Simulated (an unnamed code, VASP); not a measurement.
# CoSi2: VASP beside the unnamed code

Aim: how closely do two programs agree when they are given the same cell, functional and k mesh? The cell is taken from a series of runs on this material, whose earlier steps may have relaxed, scaled, displaced or heated it; both programs get it as it stands.

Method: plane waves, with VASP 6.6.1 beside it; PBEsol, in the unnamed code.

**1. The starting structure**

The structure is tetragonal, space group I4/mmm (No. 139). The conventional cell has a = 3.794 Å, b = 3.794 Å, c = 5.250 Å, α = 90.00°, β = 90.00°, γ = 90.00°. Nearest to Si lie 4 Co at 2.31 Å. Co has 8 Si at 2.31 Å nearest. Farther neighbours are not listed.

Coordinates:

```cif
data_structure
_symmetry_space_group_name_H-M 'I4/mmm'
_symmetry_Int_Tables_number 139
_cell_length_a 3.7941
_cell_length_b 3.7941
_cell_length_c 5.2504
_cell_angle_alpha 90.000
_cell_angle_beta 90.000
_cell_angle_gamma 90.000
_cell_volume 75.58
loop_
_atom_site_label
_atom_site_type_symbol
_atom_site_symmetry_multiplicity
_atom_site_Wyckoff_symbol
_atom_site_fract_x
_atom_site_fract_y
_atom_site_fract_z
_atom_site_occupancy
Si1 Si 4 d 0.00000 0.50000 0.25000 1
Co1 Co 2 a 0.00000 0.00000 0.00000 1
```

**2. The unnamed code: zone-centre phonons, PBEsol**

The unnamed code runs on its PAW soft_1 files.

Second derivatives magnify differences that forces hide, and they need a tight electronic threshold.

Input file input.yaml:

```yaml
crystal:
  lattice:
    - [0.0, 2.6828377741, 2.6251960094]
    - [2.6828377741, 0.0, 2.6251960094]
    - [2.6828377741, 2.6828377741, 0.0]
  atoms:
    - { symbol: Si, position: [0.25, 0.25, 0.25] }
    - { symbol: Si, position: [0.75, 0.75, 0.75] }
    - { symbol: Co, position: [0.0, 0.0, 0.0] }
kpoints:
  mp_grid: { grid: [16, 16, 16] }
hamiltonian:
  xc: pbesol
  pseudopotentials: { kind: paw, paw: { folder: soft_1 }, xc_functional: pbe }
scf:
  occupations: { method: methfessel_paxton, width: 0.2 }
output:
  eigenvalues: true
phonons:
  method: dfpt
```

Run with:

```sh
$ dft run input.yaml --threads 4 --pin off --max-ram 10240MiB --backend cpu --events-out ev --progress --plain --runs-dir out
```

Numbers of over 12 decimals in the logs are rounded to 6 here.

The program printed:

```text
zone centre: on kpoints.mp_grid the ground state, and the responses unless they are solved on pairs of k-points, stand on 621 of the mesh's 4096 k-points, reduced under 4 symmetry operations, with k and −k counted as one. Each operation leaves every solved displacement unchanged or reverses it
Engine: dft, x86_64-unknown-linux-gnu
Pseudopotentials: kind: paw
Pseudopotential: Si, paw, valence charge 4, recommended cutoff 420 eV (normal), soft_1/Si.paw
Pseudopotential: Co, paw, valence charge 17, recommended cutoff 420 eV (normal), soft_1/Co.paw
Functional definition: PBEsol
  exchange = pbesol_x
  correlation = pbesol_c
Crystal: 3 atoms, lattice volume = 37.790 Å³
Basis set: ecut = 420 eV, 733 PW (Γ), exchange–correlation on 54×54×54 points (8 copies of the dense FFT grid, shifted against one another)
Bands: 17, of which v1, the nominal top of the filled ones, is band 13 counted from 1 (12 counted from 0)
Symmetry: 16 space group operations
k-points: 621 of 4096 (irreducible under 4 space group operations, time reversal used)
Non-local potential: Si, projectors of the file, l = 0: 2, l = 1: 2, l = 2: 1
Non-local potential: Co, projectors of the file, l = 0: 3, l = 1: 2, l = 2: 3, l = 3: 1
PAW form: soft (Blöchl's): semilocal exchange-correlation on the pseudo side does not see the compensation charge
PAW frozen core: Si, regenerated for the run's functional, and the local potential with it (the file was generated under x = pbe(κ = 0.804, μ = 0.219515), c = pbe(β = 0.066725))
PAW frozen core: Co, regenerated for the run's functional, and the local potential with it (the file was generated under x = pbe(κ = 0.804, μ = 0.219515), c = pbe(β = 0.066725))
PAW one-centre angular grid: Si, 110 points (default); XC on 64 Gauss nodes
PAW one-centre angular grid: Co, 590 points (default); XC on 64 Gauss nodes
Initial density: superposition of atomic densities (chi_scale 0.1, normalization cell, long waves kept (reshape's long-wave potential 0.00 eV rms))
Initial wavefunctions: pseudopotential atomic-orbital guess
Functional: x = pbesol(κ = 0.804, μ = 0.123457), c = pbesol(β = 0.046)
SCF iter   1: F=—  HF=-6338.955340 eV  |F-HF|=—  |Δ(HF+E_count)|=         —  Δρ=1.39e-1  dr2=8.12e0  ethr=3.10e-3  ⟨swp⟩=5.1  Hψ=53687  notcnv=0
preconditioner: auto → Kerker (q_TF=auto, 2.547 Å⁻¹)  [metal: Δε(μ)=0.009 eV  Ē_g=8.845 eV  σ=0.200 eV  W_gap=0.04  n_scr=14 (ndim 8)  ℏωp=24.9 eV  f_vac=0.000  D(μ)=0.97/eV (n_scr^D=8)]
SCF iter   2: F=—  HF=-6338.210976 eV  |F-HF|=—  |Δ(HF+E_count)|=   7.44e-1  S|Δr|=    0.00e0  Δρ=5.93e-2  dr2=2.07e0  ethr=3.10e-3  ⟨swp⟩=2.6  Hψ=21713  notcnv=0  defer=117
SCF iter   3: F=—  HF=-6337.746067 eV  |F-HF|=—  |Δ(HF+E_count)|=   4.65e-1  S|Δr|=    0.00e0  Δρ=2.10e-2  dr2=2.32e-1  ethr=3.10e-3  ⟨swp⟩=2.1  Hψ=18335  notcnv=0  defer=117
SCF iter   4: F=—  HF=-6337.718083 eV  |F-HF|=—  |Δ(HF+E_count)|=   2.80e-2  S|Δr|=    0.00e0  Δρ=9.65e-3  dr2=2.55e-2  ethr=9.29e-4  ⟨swp⟩=1.2  Hψ=15599  notcnv=0  defer=111
SCF iter   5: F=—  HF=-6337.717236 eV  |F-HF|=—  |Δ(HF+E_count)|=   8.47e-4  S|Δr|=    0.00e0  Δρ=3.37e-3  dr2=5.53e-3  ethr=1.02e-4  ⟨swp⟩=1.1  Hψ=10857  notcnv=0  defer=102
SCF iter   6: F=—  HF=-6337.716486 eV  |F-HF|=—  |Δ(HF+E_count)|=   7.50e-4  S|Δr|=    0.00e0  Δρ=8.37e-4  dr2=4.50e-4  ethr=2.21e-5  ⟨swp⟩=1.0  Hψ=10532  notcnv=0  defer=102
SCF iter   7: F=—  HF=-6337.716479 eV  |F-HF|=—  |Δ(HF+E_count)|=   7.41e-6  S|Δr|=    0.00e0  Δρ=1.43e-4  dr2=1.30e-5  ethr=1.80e-6  ⟨swp⟩=2.2  Hψ=15597  notcnv=0  defer=102
SCF iter   8: F=—  HF=-6337.716479 eV  |F-HF|=—  |Δ(HF+E_count)|=   6.15e-8  S|Δr|=    0.00e0  Δρ=1.57e-5  dr2=1.57e-7  ethr=5.19e-8  ⟨swp⟩=2.1  Hψ=13234  notcnv=0  defer=102
SCF iter   9: F=—  HF=-6337.716478 eV  |F-HF|=—  |Δ(HF+E_count)|=   6.27e-7  S|Δr|=    0.00e0  Δρ=3.08e-6  dr2=2.93e-9  ethr=6.30e-10  ⟨swp⟩=2.0  Hψ=15371  notcnv=0  defer=102
SCF iter  10: F=—  HF=-6337.716478 eV  |F-HF|=—  |Δ(HF+E_count)|=  2.06e-10  S|Δr|=    0.00e0  Δρ=3.50e-7  dr2=2.37e-11  ethr=1.17e-11  ⟨swp⟩=2.4  Hψ=15287  notcnv=0  defer=102
SCF iter  11: F=-6337.716478 eV  HF=-6337.716478 eV  |F-HF|=9.09e-13  |Δ(HF+E_count)|=  1.82e-12  S|Δr|=    0.00e0  Δρ=9.49e-8  dr2=2.22e-12  ethr=1.00e-12  ⟨swp⟩=6.5  Hψ=47081  notcnv=0
SCF 1 converged in 11 iterations: F = -6337.716478 eV  dr2 = 2.22e-12
  greatest PAW one-centre occupation: 1.000 electrons in one spin orbital (limit 2), on the Co atom at site 2 (counted from 0), in its partial waves of l = 1
DFPT response loops at Γ: preconditioner auto → Kerker (q_TF=auto, 2.547 Å⁻¹) (partly filled bands, converged f_vac=0.000); β = 1.00, the filter's whole step (`scf.mixing.beta` (0.50) is not read by the response loops under this deck's `scf.mixing.preconditioner`; to damp them name `kerker` or `kerker_dos`, under which they read `scf.mixing.beta`, and type it under 1.00, their step now; both keys bind the ground state too); Broyden in place of MSR1
SCF converged after 11 iterations
Stability not checked: this state was not tested for a lower state beside it, because cold or Methfessel-Paxton smearing, or corrected tetrahedra, fill the levels in a way that the test cannot read (fill_not_monotonic; see scf.lower_state_search)
Free energy (F): -6337.716478 eV
Harris-Foulkes:  -6337.716478 eV  (|F-HF|=9.09e-13)
Internal energy: -6337.717227 eV  (E = F + TS)
E sigma→0 (E₀):  -6337.716665 eV
Entropy (-TS):   0.000749 eV (0.250 meV/atom)
Fermi energy:    13.015946 eV
--- Per-component energies (eV) ---
  E_band       = -280.038835
  E_kinetic    = 385.303373
  E_local      = -3892.138896  (includes V_loc(G=0)·N_el)
  E_nonlocal   = 480.988071
  E_hartree    = 1764.204313
  E_xc         = -208.563236
  E_vxc        = -220.860009  (∫ρ·V_xc dr)
  E_paw        = -2536.537742  (= ΣΔE_a)
  E_vpaw       = -561.740091  (= ΣTr[D̂ρ^β])
  E_aug_tail   = 0.000029  (compensation charges beyond the density's cutoff)
  E_ewald      = -2331.224680
  E_core_change = 0.251541  (= ΣΔE_core)
  E_smearing   = 0.000749  (= −TS)
  E_closure    = -0.000000  (closes the sum)
  Σ components = -6337.716478   (vs F -6337.716478, Δ=0.00e0)
--- Band table (eV; the first three rows and the last of 621) ---
  k-point 0: bands = [... 9 lower, 11.1260, 13.9728, 16.3480, 16.3767, 16.3767, 16.6096, 16.6405, 16.6405]
  k-point 1: bands = [... 9 lower, 11.1067, 14.0240, 15.3533, 15.9104, 15.9478, 17.0569, 17.1258, 17.6958]
  k-point 2: bands = [... 9 lower, 11.0571, 13.7543, 14.8151, 15.3488, 15.3962, 17.4893, 17.5225, 18.1576]
  k-point 620: bands = [... 9 lower, 11.0380, 11.0380, 11.1061, 11.6557, 14.5971, 15.8565, 21.6613, 22.7214]
--- Phonons (Γ-DFPT): 4 representative perturbations + reference, on 621 of 4096 k-points (Σ response iterations 12) ---
  k mesh reduced under 4 symmetry operations, with k and −k counted as one. Each operation leaves every solved displacement unchanged or reverses it
  ASR residual: 3.012e-5 → 0.000e0 eV/Å²; symmetrization residual: 1.195e-6 eV/Å²
  ASR residual per site (eV/Å²): 1.39e-5 1.39e-5 3.01e-5
  Γ frequencies (cm⁻¹): 0.00 0.00 0.00 326.74 326.74 337.34 337.34 338.30 355.99
  non-analytic LO–TO correction: not included (Born effective charges unavailable; polar crystals: no LO–TO splitting at Γ)
```

Elapsed: 2.5 min, on 4 threads of Intel Xeon at 2.50GHz (Skylake/Cascade Lake), shared host; peak memory 1.4 GiB.

The column dr2 measures how far the density is from self-consistency, as an energy; F and HF (Harris–Foulkes) agree once it is small.

(Part 1 of 2 ends here.)

[Lines on the potential files, build, host, timing and source positions are cut from VASP's logs without a mark.]

[Logs are printed without paths, hosts, clocks, repeated set-up lines and the standing remarks that a program may print on its own settings, such as how far it seeks lower states.]

[Hosts, paths, dates, database ids (printed as entryN), source tags and the programs' standing remarks are cut or masked in the printed files.]

[VASP runs that did not converge can be left out without a line of their own.]
